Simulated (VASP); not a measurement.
# ZnAg (Pm-3m) in VASP: further runs

ZnAg is run at these levels: r2SCAN; tasks: single point.

Everything below comes from runs of VASP 6.6.1. Logs are shortened: lines on timing, memory, paths and dates and some standing lists are left out, and cuts for length are marked.

## Step 1: The cell of the first run

The structure is cubic, space group Pm-3m (No. 221). Conventional cell: a = 3.141 Å, b = 3.141 Å, c = 3.141 Å, α = 90.00°, β = 90.00°, γ = 90.00°. Zn (site symmetry m-3m) has 8 Ag at 2.72 Å and 6 Zn at 3.14 Å within 3.6 Å. Within 3.6 Å of Ag (site symmetry m-3m) lie 8 Zn at 2.72 Å and 6 Ag at 3.14 Å.

## Step 2: Single point, r2SCAN

Input file POSCAR:

```
ZnAg
1.0
    3.1409204631      0.0000000000      0.0000000000
    0.0000000000      3.1409204631      0.0000000000
    0.0000000000      0.0000000000      3.1409204631
Zn Ag
1 1
Direct
    0.5000000000      0.5000000000      0.5000000000
    0.0000000000      0.0000000000      0.0000000000
```

Input file INCAR.step1:

```
  PREC = Accurate
  ENCUT = 520
  ISMEAR = -1
  SIGMA = 0.1
  LREAL = False
  LASPH = True
  NELM = 80
  NBANDS = 18
  GGA = PE
  ALGO = Normal
  EDIFF = 1E-4
  LWAVE = True
  LCHARG = False
```

Input file INCAR.step2:

```
  PREC = Accurate
  ENCUT = 520
  EDIFF = 1E-7
  ISMEAR = -1
  SIGMA = 0.1
  LREAL = False
  LASPH = True
  NELM = 80
  ALGO = Normal
  ISIF = 2
  LWAVE = False
  LCHARG = False
  METAGGA = R2SCAN
  LMIXTAU = True
  NBANDS = 18
  ISTART = 1
```

Input file KPOINTS:

```
regular mesh
0
Gamma
  10 10 10
```

Potentials or basis: VASP PAW PBE potentials, release 64 (Zn, Ag).

On the command line:

```console
$ cat potpaw_PBE.64/Zn/POTCAR potpaw_PBE.64/Ag/POTCAR > POTCAR
$ cp INCAR.step1 INCAR
$ mpirun -np 1 vasp_std > vasp.out
$ cp INCAR.step2 INCAR
$ mpirun -np 1 vasp_std > vasp.out
```

OUTCAR:

```text
PREC = Accurate
   ENCUT = 520
   EDIFF = 1E-7
   ISMEAR = -1
   LREAL = False
   LASPH = True
   NELM = 80
   ISIF = 2
   METAGGA = R2SCAN
   ISTART = 1

 ion  position               nearest neighbor table
   1  0.500  0.500  0.500-   2 2.72   2 2.72   2 2.72   2 2.72   2 2.72   2 2.72   2 2.72   2 2.72

   2  0.000  0.000  0.000-   1 2.72   1 2.72   1 2.72   1 2.72   1 2.72   1 2.72   1 2.72   1 2.72

  LATTYP: Found a simple cubic cell.
 ALAT       =     3.1409204631

  Lattice vectors:

 A1 = (   3.1409204631,   0.0000000000,   0.0000000000)
 A2 = (   0.0000000000,   3.1409204631,   0.0000000000)
 A3 = (   0.0000000000,   0.0000000000,   3.1409204631)

Analysis of symmetry for initial positions (statically):
=====================================================================
 Subroutine PRICEL returns:
 Original cell was already a primitive cell.

 Routine SETGRP: Setting up the symmetry group for a
 simple cubic supercell.

 Subroutine GETGRP returns: Found 48 space group operations
 (whereof 48 operations were pure point group operations)
 out of a pool of 48 trial point group operations.

The static configuration has the point symmetry O_h .

Analysis of symmetry for dynamics (positions and initial velocities):
=====================================================================
 Subroutine PRICEL returns:
 Original cell was already a primitive cell.

 Routine SETGRP: Setting up the symmetry group for a
 simple cubic supercell.

 Subroutine GETGRP returns: Found 48 space group operations
 (whereof 48 operations were pure point group operations)
 out of a pool of 48 trial point group operations.

The dynamic configuration has the point symmetry O_h .

 Subroutine INISYM returns: Found 48 space group operations
 (whereof 48 operations are pure point group operations),
 and found     1 'primitive' translations

----------------------------------------------------------------------------------------

                                     Primitive cell

  volume of cell :      30.9864

  direct lattice vectors                    reciprocal lattice vectors
     3.140920463  0.000000000  0.000000000     0.318378008  0.000000000  0.000000000
     0.000000000  3.140920463  0.000000000     0.000000000  0.318378008  0.000000000
     0.000000000  0.000000000  3.140920463     0.000000000  0.000000000  0.318378008

  length of vectors
     3.140920463  3.140920463  3.140920463     0.318378008  0.318378008  0.318378008

[... 79 lines left out ...]
   NELM   =     80;   NELMIN=  2; NELMDL=  0     # of ELM steps
   EDIFF  = 0.1E-06   stopping-criterion for ELM
   LREAL  =      F    real-space projection
   EDIFFG = 0.1E-05   stopping-criterion for IOM
   NSW    =      0    number of steps for IOM
   IBRION =     -1    ionic relax: 0-MD 1-quasi-New 2-CG
   NFREE  =      0    steps in history (QN), initial steepest desc. (CG)
   ISIF   =      2    stress and relaxation
   ISYM   =      2    0-nonsym 1-usesym 2-fastsym
   POTIM  = 0.5000    time-step for ionic-motion
   TEBEG  =    0.0;   TEEND  =   0.0 temperature during run
   PSTRESS=    0.0 pullay stress
   NELECT =      23.0000    total number of electrons
   NUPDOWN=      -1.0000    fix difference up-down
   EMIN   =  10.00;   EMAX   =-10.00  energy-range for DOS
   EFERMI =   0.00;   METHOD = LEGACY
   ISMEAR =    -1;   SIGMA  =   0.10  broadening in eV -4-tet -1-fermi 0-gaus
   EFERMI_NEDOS =   21; number of points for ismear=-14 and -15
   IALGO  =     38    algorithm
   IMIX   =      4    mixing-type and parameters
     AMIX     =   0.40;   BMIX     =  1.00
     AMIX_MAG =   1.60;   BMIX_MAG =  1.00
  volume/ion in A,a.u.               =      15.49       104.55
  Fermi-wavevector in a.u.,A,eV,Ry     =   1.482269  2.801083 29.893671  2.197123
  Thomas-Fermi vector in A             =   2.596076
   LORBIT       =      0    0 simple, 1 ext, 2 COOP (PROOUT), +10 PAW based schemes
   METAGGA = R2SCAN    functional components
   LHFCALC =     F    Hartree Fock is set to
   AEXX    =    0.0000 exact exchange contribution
   IVDW    =     0    specifies the selected vdW correction
   LEPSILON=     F    determine dielectric tensor
   LRPA    =     F    only Hartree local field effects (RPA)
 non-spin polarized calculation
  energy-cutoff  :      520.00
  volume of cell :       30.99
 maximum number of plane-waves:       860
 NGX is ok and might be reduce to    24
   NGX = 11   NGY = 11   NGZ = 11

 number of electron      22.9999999 magnetization

 Free energy of the ion-electron system (eV)
  ---------------------------------------------------
  ext. energy  EPLUGINS =         0.00000000
  ---------------------------------------------------
  free energy    TOTEN  =       -30.32507368 eV

  energy without entropy =      -30.30571113  energy(sigma->0) =      -30.31539240

 E-fermi :   6.5267     XC(G=0): -13.1649

 val. band max:        6.4535488423   @ k =   0.4000   0.4000   0.4000
 cond. band min:       6.6045005155   @ k =   0.5000   0.4000   0.3000
 fundamental gap:      0.1509516732
 Fermi energy:         6.5267129329

 k-point     1 :       0.0000    0.0000    0.0000
  band No.  band energies     occupation
      1      -3.5041      2.00000
      2      -1.9277      2.00000
      3      -1.9277      2.00000
      4      -1.2826      2.00000
      5      -1.2826      2.00000
      6      -1.2826      2.00000
[... 481 lines left out ...]
      5      -1.2782      2.00000
      6      -1.1345      2.00000
[... 10 lines left out ...]
     17      20.3393      0.00000
     18      20.9774      0.00000

 [... further k-points ...]

------------------------ aborting loop because EDIFF is reached ----------------------------------------

  FORCE on cell =-STRESS in cart. coord.  units (eV):
  Direction    XX          YY          ZZ          XY          YZ          ZX
  --------------------------------------------------------------------------------------
  -------------------------------------------------------------------------------------
  Total        0.0507105      0.0507105      0.0507105      0.0000000     -0.0000000     -0.0000000
  in kB        2.6220282      2.6220282      2.6220282      0.0000000     -0.0000000     -0.0000000
  external PRESSURE =       2.6220282 kB  Pullay stress =       0.0000000 kB

 VOLUME and BASIS-vectors are now :
 -----------------------------------------------------------------------------
  energy-cutoff  :      520.00
  volume of cell :       30.99
      direct lattice vectors                 reciprocal lattice vectors
     3.140920463  0.000000000  0.000000000     0.318378008  0.000000000  0.000000000
     0.000000000  3.140920463  0.000000000     0.000000000  0.318378008  0.000000000
     0.000000000  0.000000000  3.140920463     0.000000000  0.000000000  0.318378008

 POSITION                                       TOTAL-FORCE (eV/Angst)
 -----------------------------------------------------------------------------------
      1.57046      1.57046      1.57046         0.000000      0.000000      0.000000
      0.00000      0.00000      0.00000         0.000000      0.000000      0.000000
 -----------------------------------------------------------------------------------
    total drift:                                0.000000      0.000000     -0.000000

  FREE ENERGIE OF THE ION-ELECTRON SYSTEM (eV)
  ---------------------------------------------------
  free  energy   TOTEN  =       -30.3250736753 eV

  energy  without entropy=      -30.3057111262  energy(sigma->0) =      -30.31539240
```

Run time: 2 min. Hardware: 1 thread of Intel Xeon 8259CL, shared host; peak memory 0.17 GiB.

Results:

* Free energy: -30.3251 eV
* Pressure: 0.3 GPa
* Band gap on the k mesh: zero (an odd number of electrons rules out a gap without spin polarisation)

Levels at points of the mesh, in eV from the Fermi level:
| k point | band 10 | band 11 | band 12 | band 13 | band 14 | band 15 |
| --- | --- | --- | --- | --- | --- | --- |
| (0.00, 0.00, 0.00) | -4.72 | -4.72 | 5.61 | 5.61 | 5.61 | 11.12 |
| (0.50, 0.00, 0.00) | -5.51 | -4.86 | -2.88 | 11.05 | 11.05 | 11.16 |
| (0.50, 0.50, 0.00) | -4.36 | -1.84 | -1.84 | 1.51 | 2.33 | 11.45 |
| (0.50, 0.50, 0.50) | -4.32 | 2.00 | 4.22 | 4.22 | 4.22 | 4.80 |

Caveat: the PAW data sets were made with another functional, which shifts forces and pressure a little.

## Step 3: Single point, r2SCAN

Input file POSCAR:

```
ZnAg
1.0
    3.1409204600      0.0000000000      0.0000000000
    0.0000000000      3.1409204600      0.0000000000
    0.0000000000      0.0000000000      3.1409204600
Zn Ag
1 1
Direct
    0.5000000000      0.5000000000      0.5000000000
    0.0000000000      0.0000000000      0.0000000000
```

Input file INCAR.step1:

```
SYSTEM = ZnAg
PREC     = Accurate       ! precision mode
ENCUT    = 520            ! plane-wave cutoff, eV
ISMEAR   = -1             ! smearing method
SIGMA    = 0.1            ! smearing width, eV
LREAL    = .False.        ! projectors in reciprocal space
LASPH    = .True.         ! aspherical terms in the spheres
NELM     = 100            ! most SCF steps
NBANDS   = 18             ! bands
GGA      = PE             ! functional
ALGO     = Normal         ! electronic algorithm
EDIFF    = 1E-4           ! SCF threshold, eV
LWAVE    = .True.         ! write WAVECAR
LCHARG   = .False.        ! write CHGCAR
```

Input file INCAR.step2:

```
SYSTEM = ZnAg
PREC     = Accurate       ! precision mode
ENCUT    = 520            ! plane-wave cutoff, eV
EDIFF    = 1E-6           ! SCF threshold, eV
ISMEAR   = -1             ! smearing method
SIGMA    = 0.1            ! smearing width, eV
LREAL    = .False.        ! projectors in reciprocal space
LASPH    = .True.         ! aspherical terms in the spheres
NELM     = 100            ! most SCF steps
ALGO     = Normal         ! electronic algorithm
ISIF     = 2              ! what is computed and relaxed
LWAVE    = .False.        ! write WAVECAR
LCHARG   = .False.        ! write CHGCAR
METAGGA  = R2SCAN         ! meta-GGA
LMIXTAU  = .True.       
NBANDS   = 18             ! bands
ISTART   = 1
```

Input file KPOINTS:

```
regular mesh
0
Gamma
  11 11 11
  0 0 0
```

Potentials or basis: VASP PAW PBE potentials, release 64 (Zn, Ag).

On the command line:

```console
$ cat potpaw_PBE.64/Zn/POTCAR potpaw_PBE.64/Ag/POTCAR > POTCAR
$ cp INCAR.step1 INCAR
$ mpirun -np 1 vasp_std > vasp.out
$ cp INCAR.step2 INCAR
$ mpirun -np 1 vasp_std > vasp.out
```

Wall time 93 s (1 thread of Intel Xeon 8259CL, shared host); peak memory 0.17 GiB.

The run converged. Its results:

```
Free energy            : -30.3324 eV
Pressure               : 0.1 GPa
Band gap on the k mesh : zero (an odd number of electrons rules out a gap without spin polarisation)
```

Levels at points of the mesh, in eV from the Fermi level:
```tsv
k point	band 7	band 8	band 9	band 10	band 11	band 12	band 13	band 14	band 15	band 16
(0.00, 0.00, 0.00)	-5.78	-5.78	-4.58	-4.58	-4.58	5.75	5.75	5.75	11.26	11.45
```

Caveat: the PAW data sets were made with another functional, which shifts forces and pressure a little.

## Step 4: Single point, r2SCAN

This run uses another cell than the first one, of 15.80 Å³/atom.

Input file POSCAR:

```
ZnAg
1.0
    3.1617218700      0.0000000000      0.0000000000
    0.0000000000      3.1617218700      0.0000000000
    0.0000000000      0.0000000000      3.1617218700
Zn Ag
1 1
Direct
    0.5000000000      0.5000000000      0.5000000000
    0.0000000000      0.0000000000      0.0000000000
```

Input file INCAR.step1:

```
PREC = Accurate
ENCUT = 520
ISMEAR = -1
SIGMA = 0.1
LREAL = False
LASPH = True
NELM = 80
NBANDS = 18
GGA = PE
ALGO = Normal
EDIFF = 1E-4
LWAVE = True
LCHARG = False
```

Input file INCAR.step2:

```
PREC = Accurate
ENCUT = 520
EDIFF = 1E-7
ISMEAR = -1
SIGMA = 0.1
LREAL = False
LASPH = True
NELM = 80
ALGO = Normal
ISIF = 2
LWAVE = False
LCHARG = False
METAGGA = R2SCAN
LMIXTAU = True
NBANDS = 18
ISTART = 1
```

Input file KPOINTS:

```
regular mesh
0
Gamma
  11 11 11
```

On the command line:

```console
$ cat potpaw_PBE.64/Zn/POTCAR potpaw_PBE.64/Ag/POTCAR > POTCAR
$ cp INCAR.step1 INCAR
$ mpirun -np 1 vasp_std > vasp.out
$ cp INCAR.step2 INCAR
$ mpirun -np 1 vasp_std > vasp.out
```

It took 2.2 min on 1 thread of Intel Xeon 8259CL, shared host; peak memory 0.17 GiB.

The run converged. Its results:

| Item | Value |
| --- | --- |
| Free energy | -30.3287 eV |
| Pressure | -1.9 GPa |
| Band gap on the k mesh | zero (an odd number of electrons rules out a gap without spin polarisation) |

Levels at points of the mesh, in eV from the Fermi level:
```tsv
k point	band 8	band 9	band 10	band 11	band 12	band 13	band 14	band 15
(0.00, 0.00, 0.00)	-5.71	-4.55	-4.55	-4.55	5.70	5.70	5.70	10.98
```

Caveat: the PAW data sets were made with another functional, which shifts forces and pressure a little.

## Step 5: The runs side by side

| cell | k mesh | gap on the mesh (eV) | pressure (GPa) |
| --- | --- | --- | --- |
| a = 3.141 Å, 2 atoms | 10 × 10 × 10 | none | 0.3 |
| a = 3.141 Å, 2 atoms | 11 × 11 × 11 | none | 0.1 |
| a = 3.162 Å, 2 atoms | 11 × 11 × 11 | none | -1.9 |

Alike in all rows: task single point; level r2SCAN; potentials or basis VASP PAW PBE potentials, release 64 (Zn, Ag); no spin polarisation; cutoff (eV) 520; smearing fermi-dirac 0.1 eV.

Caveats: the PAW data sets were made with another functional, which shifts forces and pressure a little.

Absolute energies hang on the potentials; compare differences alone.

The gap in the log of VASP goes by the Fermi energy; the results here count the filled bands.